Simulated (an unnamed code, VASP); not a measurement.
# Au (Gold) in two plane-wave programs

Wanted: the spread between two codes on one cell, functional and k mesh.

Program: the unnamed code. Level of theory: plane waves, with VASP 6.6.1 beside it; relaxation of cell and atoms at PBEsol, spin-orbit coupling. Results are calculated unless marked as measured.

**1. Starting point**

Symmetry: Fm-3m, No. 225, cubic system. Conventional cell: a = 4.078 Å, b = 4.078 Å, c = 4.078 Å, α = 90.00°, β = 90.00°, γ = 90.00°. Nearest to Au lie 12 Au at 2.88 Å.

As a file:

```xyz
1
Lattice="0.0000 2.0391 2.0391 2.0391 0.0000 2.0391 2.0391 2.0391 0.0000" Properties=species:S:1:pos:R:3 pbc="T T T"
Au    0.0000    0.0000    0.0000
```

**2. VASP: relaxation of cell and atoms, PBEsol, spin-orbit coupling**

The relaxed volume is the usual yardstick between codes: its relative difference is about their pressure difference at one cell divided by the bulk modulus.

Lines of VASP's logs that name or quote its potential files are left out.

Input file INCAR:

```
SYSTEM = Au
PREC = Accurate
ENCUT = 450
EDIFF = 1E-06
NELM = 100
ISMEAR = 1
SIGMA = 0.1
LREAL = .FALSE.
ALGO = Normal
GGA = PS
LNONCOLLINEAR = .TRUE.
MAGMOM = 0 0 0
NBANDS = 22
GGA_COMPAT = .FALSE.
LASPH = .TRUE.
LSORBIT = .TRUE.
LMAXMIX = 4
LORBIT = 11
LWAVE = .FALSE.
LCHARG = .FALSE.
KPAR = 2
IBRION = 2
NSW = 50
ISIF = 3
EDIFFG = -0.01
```

Input file POSCAR:

```
Au
1.0
    0.0000000000      2.0391250000      2.0391250000
    2.0391250000      0.0000000000      2.0391250000
    2.0391250000      2.0391250000      0.0000000000
Au
1
Direct
    0.0000000000      0.0000000000      0.0000000000
```

Input file KPOINTS:

```
Automatic mesh
0
Gamma
10 10 10
0 0 0
```

Potentials, in the order of the species: Au (PBE family, release 64).

Command:

```
$ mpirun -np 2 vasp_ncl
```

Numbers of over 12 decimals in the logs are rounded to 6 here.

The program printed:

```text
[banner, memory and clock lines left out]
running    2 mpi-ranks, on    1 nodes
 distrk:  each k-point on    1 cores,    2 groups
 distr:  one band on    1 cores,    1 groups

 POSCAR found type information on POSCAR Au
 POSCAR found :  1 types and       1 ions
|                                                                             |
|               ----> ADVICE to this user running VASP <----                  |
|                                                                             |
|     You enforced a specific xc type in the INCAR file but a different       |
|     [... a line on the potential file left out ...]
|     I HOPE YOU KNOW WHAT YOU ARE DOING!                                     |
|                                                                             |

 LDA part: xc-table for (Slater+PW92), standard interpolation
 POSCAR, INCAR and KPOINTS ok, starting setup
 FFT: planning ... GRIDC
 FFT: planning ... GRID_SOFT
 FFT: planning ... GRID
 WAVECAR not read
 entering main loop
       N       E                     dE             d eps       ncg     rms          rms(c)
DAV:   1     0.585668223272E+02    0.58567E+02   -0.50183E+03  2124   0.844E+02
DAV:   2    -0.340157515242E+01   -0.61968E+02   -0.58038E+02  2386   0.222E+02
DAV:   3    -0.455838462179E+01   -0.11568E+01   -0.11519E+01  2404   0.301E+01
DAV:   4    -0.456382583233E+01   -0.54412E-02   -0.54408E-02  2362   0.224E+00
DAV:   5    -0.456387949267E+01   -0.53660E-04   -0.53661E-04  2392   0.229E-01    0.113E+01
DAV:   6    -0.422401553448E+01    0.33986E+00   -0.49660E-01  2248   0.843E+00    0.690E+00
DAV:   7    -0.419960919118E+01    0.24406E-01   -0.44751E-02  2368   0.251E+00    0.339E+00
DAV:   8    -0.419656037768E+01    0.30488E-02   -0.16358E-03  2274   0.375E-01    0.142E+00
DAV:   9    -0.419631364054E+01    0.24674E-03   -0.25343E-04  2326   0.167E-01    0.120E-01
DAV:  10    -0.419631520946E+01   -0.15689E-05   -0.84185E-06  2272   0.325E-02    0.289E-02
DAV:  11    -0.419631645995E+01   -0.12505E-05   -0.57836E-07  1948   0.754E-03    0.119E-02
DAV:  12    -0.419631663829E+01   -0.17834E-06   -0.99303E-08  1172   0.339E-03
   1 F= -.41963166E+01 E0= -.41964846E+01  d E =-.419632E+01  mag=    -0.0000     0.0000    -0.0000
 curvature:   0.00 expect dE= 0.000E+00 dE for cont linesearch  0.000E+00
 trial: gam= 0.00000 g(F)=  0.476E-63 g(S)=  0.855E-04 ort = 0.000E+00 (trialstep = 0.100E+01)
 search vector abs. value=  0.855E-04
 bond charge predicted
       N       E                     dE             d eps       ncg     rms          rms(c)
DAV:   1    -0.419782552867E+01   -0.15091E-02   -0.19900E-02  2164   0.165E+00    0.240E-01
DAV:   2    -0.419634197804E+01    0.14836E-02   -0.22984E-03  2146   0.563E-01    0.123E-01
DAV:   3    -0.419628492481E+01    0.57053E-04   -0.12672E-04  2344   0.134E-01    0.899E-02
DAV:   4    -0.419628597208E+01   -0.10473E-05   -0.36202E-06  2266   0.163E-02    0.494E-02
DAV:   5    -0.419628825789E+01   -0.22858E-05   -0.29252E-06  2204   0.128E-02    0.845E-04
DAV:   6    -0.419628833143E+01   -0.73545E-07   -0.65509E-08  1208   0.214E-03
   2 F= -.41962883E+01 E0= -.41964154E+01  d E =0.283069E-04  mag=     0.0000    -0.0000     0.0000
 trial-energy change:    0.000028  1 .order    0.000028   -0.000086    0.000142
 step:   0.3751(harm=  0.3751)  dis= 0.00000  next Energy=    -4.196333 (dE=-0.160E-04)
 bond charge predicted
       N       E                     dE             d eps       ncg     rms          rms(c)
DAV:   1    -0.419693234651E+01   -0.64409E-03   -0.77723E-03  2146   0.103E+00    0.149E-01
DAV:   2    -0.419636099245E+01    0.57135E-03   -0.89044E-04  2122   0.350E-01    0.776E-02
DAV:   3    -0.419633494348E+01    0.26049E-04   -0.52252E-05  2332   0.860E-02    0.567E-02
DAV:   4    -0.419633402421E+01    0.91928E-06   -0.14703E-06  2154   0.104E-02
   3 F= -.41963340E+01 E0= -.41964874E+01  d E =-.173859E-04  mag=    -0.0000     0.0000    -0.0000
 curvature:  -0.19 expect dE=-0.412E-07 dE for cont linesearch -0.412E-07
 trial: gam= 0.00000 g(F)=  0.419E-63 g(S)=  0.220E-06 ort =-0.433E-05 (trialstep = 0.875E+00)
 search vector abs. value=  0.220E-06
 reached required accuracy - stopping structural energy minimisation
```

Parts of OUTCAR (step 2):

```text
ion  position               nearest neighbor table
   1  0.000  0.000  0.000-

  LATTYP: Found a face centered cubic cell.
 ALAT       =     4.0782500000

 Subroutine GETGRP returns: Found 48 space group operations
 (whereof 48 operations were pure point group operations)

The static configuration has the point symmetry O_h .

 Found     47 irreducible k-points:

   k-points           NKPTS =     47   k-points in BZ     NKDIM =     47   number of bands    NBANDS=     22

   dimension x,y,z NGX =    20 NGY =   20 NGZ =   20
   dimension x,y,z NGXF=    40 NGYF=   40 NGZF=   40

   ENCUT  =  450.0 eV  33.07 Ry    5.75 a.u.   4.99  4.99  4.99*2*pi/ulx,y,z

   NELECT =      11.0000    total number of electrons

 k-points in reciprocal lattice and weights: Automatic mesh
   0.00000000  0.00000000  0.00000000       0.001
   0.10000000  0.00000000  0.00000000       0.008
   0.20000000  0.00000000  0.00000000       0.008
   0.30000000  0.00000000  0.00000000       0.008
   0.40000000  0.00000000  0.00000000       0.008
   0.50000000  0.00000000  0.00000000       0.004
   0.10000000  0.10000000  0.00000000       0.006
   0.20000000  0.10000000  0.00000000       0.024
   0.30000000  0.10000000  0.00000000       0.024
[...]
-0.30000000  0.40000000  0.20000000       0.024
  -0.30000000  0.50000000  0.20000000       0.012

 average (electrostatic) potential at core
       1 -64.0438

 E-fermi :   9.3717

 k-point     1 :       0.0000    0.0000    0.0000
  band No.  band energies     occupation
    ...
      8       5.2246      1.00000
      9       6.4589      1.00000
     10       6.4589      1.00000
     11       6.4589      1.00000
     12       6.4589      1.00000
     13      23.8764      0.00000
     14      23.8764      0.00000
     15      27.1176      0.00000
     16      27.1176      0.00000
     17      28.1687      0.00000
    ...

 k-point     2 :       0.1000    0.0000    0.0000
  band No.  band energies     occupation
    ...
      8       5.2840      1.00000
      9       6.3532      1.00000
     10       6.3532      1.00000
     11       6.4826      1.00000
     12       6.4826      1.00000
     13      24.2440      0.00000
     14      24.2440      0.00000
     15      25.8269      0.00000
     16      25.8269      0.00000
     17      27.9507      0.00000
    ...

 k-point     3 :       0.2000    0.0000    0.0000
  band No.  band energies     occupation
    ...
      8       5.4923      1.00000
      9       6.1905      1.00000
     10       6.1905      1.00000
     11       6.6562      1.00000
     12       6.6562      1.00000
     13      22.3022      0.00000
     14      22.3022      0.00000
     15      25.0762      0.00000
     16      25.0762      0.00000
     17      28.5348      0.00000
    ...

  Total        0.0012320      0.0012320      0.0012320      0.0000000      0.0000000     -0.0000000
  in kB        0.1165577      0.1165577      0.1165577      0.0000000      0.0000000     -0.0000000
  external PRESSURE =       0.1165577 kB  Pullay stress =       0.0000000 kB

  energy-cutoff  :      450.00
  volume of cell :       16.94
      direct lattice vectors                 reciprocal lattice vectors
     0.000000000  2.038227912  2.038227912    -0.245311134  0.245311134  0.245311134
     2.038227912  0.000000000  2.038227912     0.245311134 -0.245311134  0.245311134
     2.038227912  2.038227912  0.000000000     0.245311134  0.245311134 -0.245311134

 POSITION                                       TOTAL-FORCE (eV/Angst)
 -----------------------------------------------------------------------------------
      0.00000      0.00000      0.00000         0.000000      0.000000     -0.000000
 -----------------------------------------------------------------------------------
    total drift:                               -0.000000     -0.000000     -0.000000

  FREE ENERGIE OF THE ION-ELECTRON SYSTEM (eV)
  ---------------------------------------------------
  free  energy   TOTEN  =        -4.1963340242 eV

  energy  without entropy=       -4.1967940381  energy(sigma->0) =       -4.19648736

 reached required accuracy - stopping structural energy minimisation

 Spin-Orbit-Coupling matrix elements
 Ion:    1  E_soc:     -0.5937681

 total charge
# of ion       s       p       d       tot
------------------------------------------
    1        0.541   0.377   8.728   9.646

 magnetization (x)
# of ion       s       p       d       tot
------------------------------------------
    1        0.000   0.000   0.000   0.000

 magnetization (y)
# of ion       s       p       d       tot
------------------------------------------
    1        0.000  -0.000   0.000  -0.000

 magnetization (z)
# of ion       s       p       d       tot
------------------------------------------
    1        0.000  -0.000   0.000   0.000

[... 3 further parts left out ...]
```

CONTCAR:

```
Au
   1.00000000000000
     0.0000000000000000    2.0382279117678737    2.0382279117678737
     2.0382279117678737    0.0000000000000000    2.0382279117678737
     2.0382279117678737    2.0382279117678737    0.0000000000000000
  Au
     1
Direct
     0.0000000000000000    0.0000000000000000    0.0000000000000000
```

**3. The unnamed code: relaxation of cell and atoms, PBEsol, spin-orbit coupling**

The unnamed code runs on its fully relativistic PAW (standard-fr) files.

The same cell, functional, mesh and smearing now go to the unnamed code, which takes its cutoff from its data sets.

Input file input.yaml:

```yaml
crystal:
  lattice:
    - [0.0, 2.039125, 2.039125]
    - [2.039125, 0.0, 2.039125]
    - [2.039125, 2.039125, 0.0]
  atoms:
    - { symbol: Au, position: [0.0, 0.0, 0.0] }
hamiltonian:
  xc: pbesol
  pseudopotentials: { kind: paw_fr }
magnetization:
  noncollinear: true
  spin_orbit: true
kpoints:
  mp_grid: { grid: [10, 10, 10] }
scf:
  occupations: { method: methfessel_paxton, width: 0.1 }
relax:
  f_tol: 0.01
  max_steps: 60
  cell: { stress_tol: 0.05 }
output:
  forces: true
  stress: true
```

Command:

```
$ dft run input.yaml --threads 4 --pin off --max-ram 9216MiB --backend cpu --events-out ev --progress --plain --runs-dir out
```

The program printed:

```text
Engine: dft, aarch64-unknown-linux-gnu
Pseudopotentials: kind: paw_fr
Pseudopotential: Au, paw_fr, valence charge 19, recommended cutoff 420 eV (normal), Au.paw#standard-fr
Functional definition: PBEsol
  exchange = pbesol_x
  correlation = pbesol_c
non-collinear run that drives no moment, with spin-orbit: no starting moment large enough to seed its density (crystal.atoms[].spin), no starting occupations that ask for one, no magnetisation constraint and no magnetic field, so the semilocal B_xc is pinned to zero
Crystal: 1 atoms, lattice volume = 16.957 Å³
Basis set: ecut = 420 eV, 331 PW (Γ), exchange–correlation on 40×40×40 points (8 copies of the dense FFT grid, shifted against one another)
Bands: 28, of which v1, the nominal top of the filled ones, is band 19 counted from 1 (18 counted from 0)
Symmetry: 48 space group operations + 48 with time reversal
Magnetic group: BNS 225.117 (UNI 1619), of the structure as read, at distance tolerance 2.6e-5 Å
k-points: 47 of 1000
Projection manifold: j_resolved (fully-relativistic pseudo-atomic orbitals)
Non-local potential: Au, projectors of the file, l = 0: 3, l = 1: 4, l = 2: 4, l = 3: 2
PAW form: soft (Blöchl's): semilocal exchange-correlation on the pseudo side does not see the compensation charge
PAW frozen core: Au, regenerated for the run's functional, and the local potential with it (the file was generated under x = pbe(κ = 0.804, μ = 0.219515), c = pbe(β = 0.066725))
PAW one-centre angular grid: Au, 590 points (default); XC on 64 Gauss nodes
Initial density: superposition of atomic densities (chi_scale 0.1, normalization cell)
Initial wavefunctions: pseudopotential atomic-orbital guess
Functional: x = pbesol(κ = 0.804, μ = 0.123457), c = pbesol(β = 0.046)
SCF iter   1: F=—  HF=-13044.191223 eV  |F-HF|=—  |Δ(HF+E_count)|=         —  Δρ=7.75e-2  dr2=1.11e0  dr2_m=0.00e0 (ungated)  ethr=3.10e-3  |M|=0.00e0 ∫|m|=0.00e0 μB  |m|>n=0.0e0 m-floor=0.0e0 τ_xc=0.0e0  β_m=0.30  ⟨swp⟩=7.3  Hψ=3191  notcnv=0  defer=10
preconditioner: auto → none  [insulator: Δε(μ)=0.072 eV  Ē_g=15.557 eV  σ=0.100 eV  W_gap=0.51  n_scr=8 (ndim 8)  ℏωp=29.9 eV  f_vac=0.000  D(μ)=1.03/eV (n_scr^D=14)  ε∞_Penn≈4.7]
SCF iter   2: F=—  HF=-13043.879381 eV  |F-HF|=—  |Δ(HF+E_count)|=   3.12e-1  S|Δr|=    0.00e0  Δρ=2.79e-2  dr2=1.15e-1  dr2_m=0.00e0 (ungated)  ethr=3.10e-3  |M|=0.00e0 ∫|m|=0.00e0 μB  |m|>n=0.0e0 m-floor=0.0e0 τ_xc=0.0e0  β_m=0.36  ⟨swp⟩=2.6  Hψ=1196  notcnv=0  defer=142
SCF iter   3: F=—  HF=-13043.846549 eV  |F-HF|=—  |Δ(HF+E_count)|=   3.28e-2  S|Δr|=    0.00e0  Δρ=1.11e-2  dr2=8.05e-3  dr2_m=0.00e0 (ungated)  ethr=6.03e-4  |M|=0.00e0 ∫|m|=0.00e0 μB  |m|>n=0.0e0 m-floor=0.0e0 τ_xc=0.0e0  β_m=0.59  ⟨swp⟩=2.1  Hψ=939  notcnv=0  defer=142
SCF iter   4: F=—  HF=-13043.842919 eV  |F-HF|=—  |Δ(HF+E_count)|=   3.63e-3  S|Δr|=    0.00e0  Δρ=7.52e-4  dr2=6.22e-5  dr2_m=0.00e0 (ungated)  ethr=4.23e-5  |M|=0.00e0 ∫|m|=0.00e0 μB  |m|>n=0.0e0 m-floor=0.0e0 τ_xc=0.0e0  β_m=0.76  ⟨swp⟩=2.2  Hψ=923  notcnv=0  defer=142
SCF iter   5: F=—  HF=-13043.842899 eV  |F-HF|=—  |Δ(HF+E_count)|=   2.00e-5  S|Δr|=    0.00e0  Δρ=1.47e-4  dr2=1.02e-6  dr2_m=0.00e0 (ungated)  ethr=3.27e-7  |M|=0.00e0 ∫|m|=0.00e0 μB  |m|>n=0.0e0 m-floor=0.0e0 τ_xc=0.0e0  β_m=0.85  ⟨swp⟩=2.0  Hψ=844  notcnv=0  defer=142
SCF iter   6: F=-13043.842900 eV  HF=-13043.842900 eV  |F-HF|=5.18e-10  |Δ(HF+E_count)|=   1.92e-7  S|Δr|=    0.00e0  Δρ=7.15e-6  dr2=2.01e-9  dr2_m=0.00e0 (ungated)  ethr=5.26e-10  |M|=0.00e0 ∫|m|=0.00e0 μB  |m|>n=0.0e0 m-floor=0.0e0 τ_xc=0.0e0  ⟨swp⟩=4.0  Hψ=1939  notcnv=0
SCF 1 converged in 6 iterations: F = -13043.842900 eV  dr2 = 2.01e-9
  greatest PAW one-centre occupation: 1.001 electrons in one spin orbital (limit 2), on the Au atom at site 0 (counted from 0), in its partial waves of l = 0
relax step   1: F+E_penalty+E_count = -13043.84289955 eV  Δ(F+E_penalty+E_count) = +0.000e0 eV  max|allowed force component| = 0.000e0 eV/Å  Δτ_max = 0.0000 Å  P = -0.400 GPa  Ω = 16.957 Å³  (6 SCF iters, dr2 threshold 1.00e-7 eV, accepted)
[...]
relax step   2: F+E_penalty+E_count = -13043.84281533 eV  Δ(F+E_penalty+E_count) = +8.423e-5 eV  max|allowed force component| = 0.000e0 eV/Å  Δτ_max = 0.0000 Å  P = +0.749 GPa  Ω = 16.848 Å³  energy of the carried Pulay correction = +3.225e-5 eV  (4 SCF iters, dr2 threshold 1.00e-7 eV, rejected (line search))
[...]
relax step   3: F+E_penalty+E_count = -13043.84295920 eV  Δ(F+E_penalty+E_count) = -5.964e-5 eV  max|allowed force component| = 0.000e0 eV/Å  Δτ_max = 0.0000 Å  P = -0.004 GPa  Ω = 16.919 Å³  energy of the carried Pulay correction = +1.126e-5 eV  (6 SCF iters, accepted)
[...]
relax step   4: F+E_penalty+E_count = -13043.84294194 eV  Δ(F+E_penalty+E_count) = +1.726e-5 eV  max|allowed force component| = 0.000e0 eV/Å  Δτ_max = 0.0000 Å  P = -0.002 GPa  Ω = 16.919 Å³  stress off target by 2.45e-3 GPa  SCF on the basis re-selected at this cell (its energy is not comparable with the rows above)  (4 SCF iters)
basis re-selected at this cell: Δ(F+E_penalty+E_count) = +1.726e-5 eV, ΔP = +0.001 GPa vs the last step (what re-selecting the basis moved, of the pressure what is left beyond the Pulay correction that the steps carried, after the strain that the cell walked since its last selection, with what the two solves' SCF thresholds leave and, on support functions, any second-order correction that the steps lacked; it is no measure of the basis error at this ecutwfc). This SCF's stress stands 2.45e-3 GPa from its target on what of the cell is left free (relax.cell.stress_tol is 5.00e-2 GPa) and its largest allowed force component is 0.00e0 eV/Å (relax.f_tol is 1.00e-2 eV/Å): [rest of the remark cut]
SCF converged after 4 iterations
Stability not checked: this state was not tested for a lower state beside it, because cold or Methfessel-Paxton smearing, or corrected tetrahedra, fill the levels in a way that the test cannot read (fill_not_monotonic; see scf.lower_state_search)
Magnetization: |M| = 0.0000 μB,  M = (+0.0000, +0.0000, +0.0000) μB
Absolute magnetization: 0.0000 μB (∫|m|)
  site 0: m = (+0.0000, +0.0000, +0.0000) μB, |m| = 0.0000 μB  (R = 1.19 Å)
Free energy (F): -13043.842942 eV
Harris-Foulkes:  -13043.842942 eV  (|F-HF|=7.28e-12)
Internal energy: -13043.842807 eV  (E = F + TS)
E sigma→0 (E₀):  -13043.842908 eV
Entropy (-TS):   -0.000135 eV (-0.135 meV/atom)
Fermi energy:    20.661088 eV
--- Per-component energies (eV) ---
  E_band       = -213.693391
  E_kinetic    = 604.626995
  E_local      = -1687.861476  (includes V_loc(G=0)·N_el)
  E_nonlocal   = 64.180898
  E_hartree    = 719.006959
  E_xc         = -227.016382
  E_vxc        = -275.182224  (∫ρ·V_xc dr)
  E_paw        = -9592.883844  (= ΣΔE_a)
  E_vpaw       = -357.472815  (= ΣTr[D̂ρ^β])
  E_aug_tail   = 0.001341  (compensation charges beyond the density's cutoff)
  E_ewald      = -2924.212266
  E_core_change = 0.314969  (= ΣΔE_core)
  E_smearing   = -0.000135  (= −TS)
  E_closure    = 0.000000  (closes the sum)
  Σ components = -13043.842942   (vs F -13043.842942, Δ=0.00e0)
--- Forces (eV/Å), atoms counted from 1 ---
  atom   1  Au    -0.00000000     0.00000000    -0.00000000
  max |Σ_I F_I| component: 1.31e-31 eV/Å
--- Stress (GPa, compression-positive) ---
       -0.002447      -0.000000      -0.000000
       -0.000000      -0.002447      -0.000000
       -0.000000      -0.000000      -0.002447
  P = ⅓ Tr σ = -0.0024 GPa (-0.024 kbar)
--- Relaxed structure (3 steps of the walk, 2 accepted, 1 SCFs on fresh bases) ---
  F+E_penalty+E_count = -13043.84294194 eV   max|allowed force component| = 0.000e0 eV/Å   (the final SCF, on the basis selected at the relaxed cell)
  cell:  # Å, volume = 16.9192 Å³
    - [0, 2.037588, 2.037588]
    - [2.037588, 0, 2.037588]
    - [2.037588, 2.037588, 0]
  atoms:
    - { symbol: Au, position: [0.0, 0.0, 0.0] }
```

Run time: 2.2 s. Hardware: 4 threads of Arm Neoverse V2, shared host; peak memory 0.35 GiB; 6.9 s of CPU time.

**4. Comparison**

Known differences besides the PAW data sets themselves: spin-orbit coupling enters by fully relativistic files in the unnamed code and inside the spheres in VASP; both relaxations stop at a tolerance, which leaves soft axes loose, and VASP keeps its plane-wave basis; the data sets hold 19 valence electrons in the unnamed code (fully relativistic PAW (standard-fr) files) and 11 in VASP; the cutoff is 420 eV in the unnamed code and 450 eV in VASP; the unnamed code makes its cores anew for this functional, VASP keeps those of its PBE data sets; the unnamed code adds a Pulay correction to the stress that steers its cell, VASP none. Total energies have different zeros and are not compared.

The two programs side by side:

```
                                         quantity  unnamed  VASP  difference
                                      volume (Å³)   16.92  16.94     -0.09 %
edge a after relaxation, in the typed setting (Å)   2.882  2.882     -0.03 %
```

The walks stopped with 0.00 GPa left in the unnamed code and 0.01 GPa in VASP; each walk ends within a tolerance, so the volume difference is uncertain by about these residues over the bulk modulus, most in soft cells.

**5. What came out**

- difference in volume (relaxation of cell and atoms, PBEsol, spin-orbit coupling): -0.094 %

**Reading.** The difference in volume is -0.094 % (relaxation of cell and atoms, PBEsol, spin-orbit coupling), within the 1.2 % picked in this series as the mark of a large difference, as far as the stopping tolerances let one tell. How closely two codes agree says nothing of how well the functional describes the real material.

[Lines on the potential files, build, host, timing and source positions are cut from VASP's logs without a mark.]

[Logs are printed without paths, hosts, clocks, repeated set-up lines and the standing remarks that a program may print on its own settings, such as how far it seeks lower states.]

[Hosts, paths, dates, database ids (printed as entryN), source tags and the programs' standing remarks are cut or masked in the printed files.]
